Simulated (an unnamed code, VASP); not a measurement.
# Ge (Germanium) in two plane-wave programs, part 3 of 3

Wanted: the spread between two codes on one cell, functional and k mesh. The cell is taken from a series of runs on this material, whose earlier steps may have relaxed, scaled, displaced or heated it; both programs get it as it stands.

VASP 6.6.1 and the unnamed code.

So far: Starting point; the unnamed code: zone-centre phonons, LDA; VASP: zone-centre phonons, LDA.

**3. VASP: zone-centre phonons, LDA (continued)**

Level of this step: LDA; plane waves and PAW (Ge_d) (VASP).

Numbers of over 12 decimals in the logs are rounded to 6 here.

Parts of OUTCAR (step 3):

```text
ion  position               nearest neighbor table
   1  0.500  0.500  0.500-   2 2.45   2 2.45   2 2.45   2 2.45
   2  0.750  0.750  0.750-   1 2.45   1 2.45   1 2.45   1 2.45

  LATTYP: Found a trigonal (rhomboedric) cell.
 ALAT       =     4.0009052886
 COS(alpha) =     0.4997948309

 Subroutine GETGRP returns: Found 12 space group operations
 (whereof  6 operations were pure point group operations)

The static configuration has the point symmetry C_3v.
 The point group associated with its full space group is D_3d.

   k-points           NKPTS =   1728   k-points in BZ     NKDIM =   1728   number of bands    NBANDS=     20

   dimension x,y,z NGX =    30 NGY =   30 NGZ =   30
   dimension x,y,z NGXF=    60 NGYF=   60 NGZF=   60

   ENCUT  =  500.0 eV  36.75 Ry    6.06 a.u.   7.29  7.29  7.29*2*pi/ulx,y,z

   NELECT =      28.0000    total number of electrons

 k-points in reciprocal lattice and weights: Points of the shifted mesh
   0.04166667  0.04166667  0.04166667       0.001
   0.04166667  0.04166667  0.12500000       0.001
   0.04166667  0.04166667  0.20833333       0.001
   0.04166667  0.04166667  0.29166667       0.001
   0.04166667  0.04166667  0.37500000       0.001
   0.04166667  0.04166667  0.45833333       0.001
   0.04166667  0.04166667  0.54166667       0.001
   0.04166667  0.04166667  0.62500000       0.001
   0.04166667  0.04166667  0.70833333       0.001
[...]
0.95833333  0.95833333  0.87500000       0.001
   0.95833333  0.95833333  0.95833333       0.001

 average (electrostatic) potential at core
       1 -75.4237       2 -75.4237

  Total       -0.3809660     -0.3809660     -0.3809660      0.0005893      0.0005893      0.0005893
  in kB      -13.4742106    -13.4742106    -13.4742106      0.0208428      0.0208428      0.0208428
  external PRESSURE =     -13.4742106 kB  Pullay stress =       0.0000000 kB

  energy-cutoff  :      500.00
  volume of cell :       45.30
      direct lattice vectors                 reciprocal lattice vectors
    -0.000580407  2.829067231  2.829067231    -0.176682318  0.176718574  0.176718574
     2.829067231 -0.000580407  2.829067231     0.176718574 -0.176682318  0.176718574
     2.829067231  2.829067231 -0.000580407     0.176718574  0.176718574 -0.176682318

 POSITION                                       TOTAL-FORCE (eV/Angst)
 -----------------------------------------------------------------------------------
      2.82849      2.82849      2.82849         0.000975      0.000975      0.000975
      4.24345      4.24345      4.24345        -0.000975     -0.000975     -0.000975
 -----------------------------------------------------------------------------------
    total drift:                               -0.000000     -0.000000     -0.000000

 Eigenvectors and eigenvalues of the dynamical matrix
 ----------------------------------------------------

   1 f  =    8.660898 THz    54.418026 2PiTHz  288.896452 cm-1    35.818579 meV
             X         Y         Z           dx          dy          dz
      2.828492  2.828492  2.828492    -0.408248   -0.408248   -0.408248
      4.243451  4.243451  4.243451     0.408248    0.408248    0.408248

   2 f  =    8.658654 THz    54.403925 2PiTHz  288.821593 cm-1    35.809298 meV
             X         Y         Z           dx          dy          dz
      2.828492  2.828492  2.828492    -0.450239    0.538111   -0.087872
      4.243451  4.243451  4.243451     0.450239   -0.538111    0.087872

   3 f  =    8.658654 THz    54.403925 2PiTHz  288.821593 cm-1    35.809298 meV
             X         Y         Z           dx          dy          dz
      2.828492  2.828492  2.828492    -0.361412   -0.209212    0.570624
      4.243451  4.243451  4.243451     0.361412    0.209212   -0.570624

   4 f  =    0.000000 THz     0.000001 2PiTHz    0.000004 cm-1     0.000001 meV
             X         Y         Z           dx          dy          dz
      2.828492  2.828492  2.828492     0.093329    0.690598    0.119850
      4.243451  4.243451  4.243451     0.093329    0.690598    0.119850

   5 f/i=    0.000000 THz     0.000000 2PiTHz    0.000001 cm-1     0.000000 meV
             X         Y         Z           dx          dy          dz
      2.828492  2.828492  2.828492     0.037427    0.115825   -0.696551
      4.243451  4.243451  4.243451     0.037427    0.115825   -0.696551

   6 f/i=    0.000000 THz     0.000001 2PiTHz    0.000004 cm-1     0.000000 meV
             X         Y         Z           dx          dy          dz
      2.828492  2.828492  2.828492     0.699921   -0.098279    0.021266
      4.243451  4.243451  4.243451     0.699921   -0.098279    0.021266

 ELASTIC MODULI CONTR FROM IONIC RELAXATION (kBar)
 Direction    XX          YY          ZZ          XY          YZ          ZX
 --------------------------------------------------------------------------------
 XX          -0.0220     -0.0060     -0.0060      0.4500      2.1284      0.1128
 YY          -0.0060     -0.0220     -0.0060      0.1128      0.4500      2.1284
 ZZ          -0.0060     -0.0060     -0.0220      2.1284      0.1128      0.4500
 XY           0.4500      0.1128      2.1284   -216.0091      1.4619      1.4619
 YZ           2.1284      0.4500      0.1128      1.4619   -216.0091      1.4619
 ZX           0.1128      2.1284      0.4500      1.4619      1.4619   -216.0091
 --------------------------------------------------------------------------------
```

**4. Side by side**

Known differences besides the potentials themselves: the cutoff is 420 eV in the unnamed code and 500 eV in VASP; VASP's log shows a relativistic correction to its local exchange, the unnamed code's none. Total energies have different zeros and are not compared.

Both answers:

| quantity | unnamed code | VASP | difference |
| --- | --- | --- | --- |
| optical mode 1 to 3 (cm⁻¹) | 287.5 | 288.8 | -0.45 % |

Modes are paired by rising frequency, not by their patterns, so a pair may set unlike modes beside each other; they are those without the splitting of longitudinal modes.

**5. What came out**

```
r.m.s. difference of the optical zone-centre modes, each program's sorted by frequency (zone-centre phonons, LDA) : 1.3 cm⁻¹
```

**Reading.** The r.m.s. difference of the optical zone-centre modes, each program's sorted by frequency is 1.3 cm⁻¹ (zone-centre phonons, LDA). How closely two codes agree says nothing of how well the functional describes the real material.

What the underlying runs cost (DFPT phonons, LDA, Ge, 2 atoms, k-mesh 12×12×12), on shared hosts:

| program | cutoff | hardware | wall time |
| --- | --- | --- | --- |
| VASP | 500 eV | 2 MPI ranks of Intel Xeon 6975P-C (Granite Rapids) | not given |
| unnamed code | 420 eV | 4 threads of Intel Xeon Platinum 8488C (Sapphire Rapids) | 12 s |

[Lines on the potential files, build, host, timing and source positions are cut from VASP's logs without a mark.]

[Logs are printed without paths, hosts, clocks, repeated set-up lines and the standing remarks that a program may print on its own settings, such as how far it seeks lower states.]

[Hosts, paths, dates, database ids (printed as entryN), source tags and the programs' standing remarks are cut or masked in the printed files.]

[VASP runs that did not converge can be left out without a line of their own.]
